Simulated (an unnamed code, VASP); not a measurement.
This is a calculation of Mn2FeN2 for VASP 6.6.1.

The input INCAR:

```
  PREC = Accurate
  ENCUT = 520
  EDIFF = 1E-7
  ISMEAR = -1
  SIGMA = 0.05
  LREAL = F
  LASPH = T
  NELM = 100
  ALGO = Normal
  ISIF = 2
  LWAVE = F
  LCHARG = F
  ISPIN = 2
  MAGMOM = 3 4 4 0 0
  LORBIT = 11
  LMAXMIX = 4
  GGA = PE
  NBANDS = 34
```

KPOINTS

```
Automatic mesh
0
Gamma
  10 10 5
```

POSCAR

```
Mn2FeN2
1.0
    2.6324395132     -1.5251303675      0.0000000000
    2.6324395132      1.5251303675      0.0000000000
   -0.0148361747      0.0000000000      5.9665631387
Fe Mn N
1 2 2
Direct
    0.0000000000      0.0000000000      0.5000000000
    0.6666245000      0.6666245000      0.8330710000
    0.3333755000      0.3333755000      0.1669290000
    0.6675240000      0.6675240000      0.2624450000
    0.3324760000      0.3324760000      0.7375550000
```

Potentials or basis: VASP PAW PBE potentials, release 64 (Fe, Mn_pv, N).

The run is started by

```sh
$ cat potpaw_PBE.64/Fe/POTCAR potpaw_PBE.64/Mn_pv/POTCAR potpaw_PBE.64/N/POTCAR > POTCAR
$ mpirun -np 1 vasp_std > vasp.out
```

Q: Set up the same calculation for the unnamed code. Potentials there: unnamed-code PAW.

A: As run (the cutoff follows the program's own potentials):

The input input.yaml:

```yaml
crystal:
  lattice:
    - [2.6324395132, -1.5251303675, 0.0]
    - [2.6324395132, 1.5251303675, 0.0]
    - [-0.0148361747, 0.0, 5.9665631387]
  atoms:
    - { symbol: Fe, position: [0.0, 0.0, 0.5], spin: 3.0 }
    - { symbol: Mn, position: [0.6666245, 0.6666245, 0.833071], spin: 4.0 }
    - { symbol: Mn, position: [0.3333755, 0.3333755, 0.166929], spin: 4.0 }
    - { symbol: "N", position: [0.667524, 0.667524, 0.262445] }
    - { symbol: "N", position: [0.332476, 0.332476, 0.737555] }
hamiltonian:
  xc: pbe
  pseudopotentials: { kind: paw }
magnetization:
  spin_polarized: true
kpoints:
  mp_grid: { grid: [10, 10, 5] }
scf:
  occupations: { method: fermi_dirac, width: 0.05 }
output:
  forces: true
  stress: true
  eigenvalues: true
```

Potentials or basis: unnamed-code PAW.

Launch:

```bash
$ dft run input.yaml --threads 2 --pin off --max-ram 5120MiB --backend cpu --events-out ev --progress --plain --runs-dir out
```

Both were run:

|  | VASP | unnamed code | unnamed code less VASP |
| --- | --- | --- | --- |
| gap on the k mesh at the Fermi level (eV) | none | none | - |
| pressure (GPa) | -5.5 | -6.1 | -0.58 |
| largest component of the traceless stress (GPa) | 2.12 | 2.64 | +0.517 |
| rms of the force components (eV/Å) | 0.071 | 0.085 | +0.0140 |
| net moment per atom (μB) | 0.32 | 0.33 | +0.009 |
| size of the moment on the site where the two differ most (μB) | 0.53 | 0.43 | -0.094 |

Site moments also hang on the region over which each program counts them. Atom by atom the forces differ by 0.022 eV/Å (rms over components). A gap of «none» marks a metal or a gap that the smearing closes. The two sets of potentials don't hold the same shells in valence.

Caveats: only a ferromagnetic start was run, and an antiferromagnetic order may lie lower in energy; the pressure holds a Pulay correction of +0.4 GPa for the finite cutoff (unnamed code); the starting moments weren't kept (unnamed code).

Time and hardware:

|  | VASP | unnamed code |
| --- | --- | --- |
| wall time | not given | 28 s |
| run on | 1 core | 2 threads |
| processor | Intel Xeon Platinum 8488C (Sapphire Rapids) | Arm Neoverse V2 |
| launch command | `mpirun -np 1 vasp_std > vasp.out` | `dft run input.yaml --threads 2 --pin off --max-ram 5120MiB --backend cpu --events-out ev --progress --plain --runs-dir out` |

Each time is that of a single run on a shared host, so it is rough. A time includes anything else that the run computed. The unnamed code was a development build.
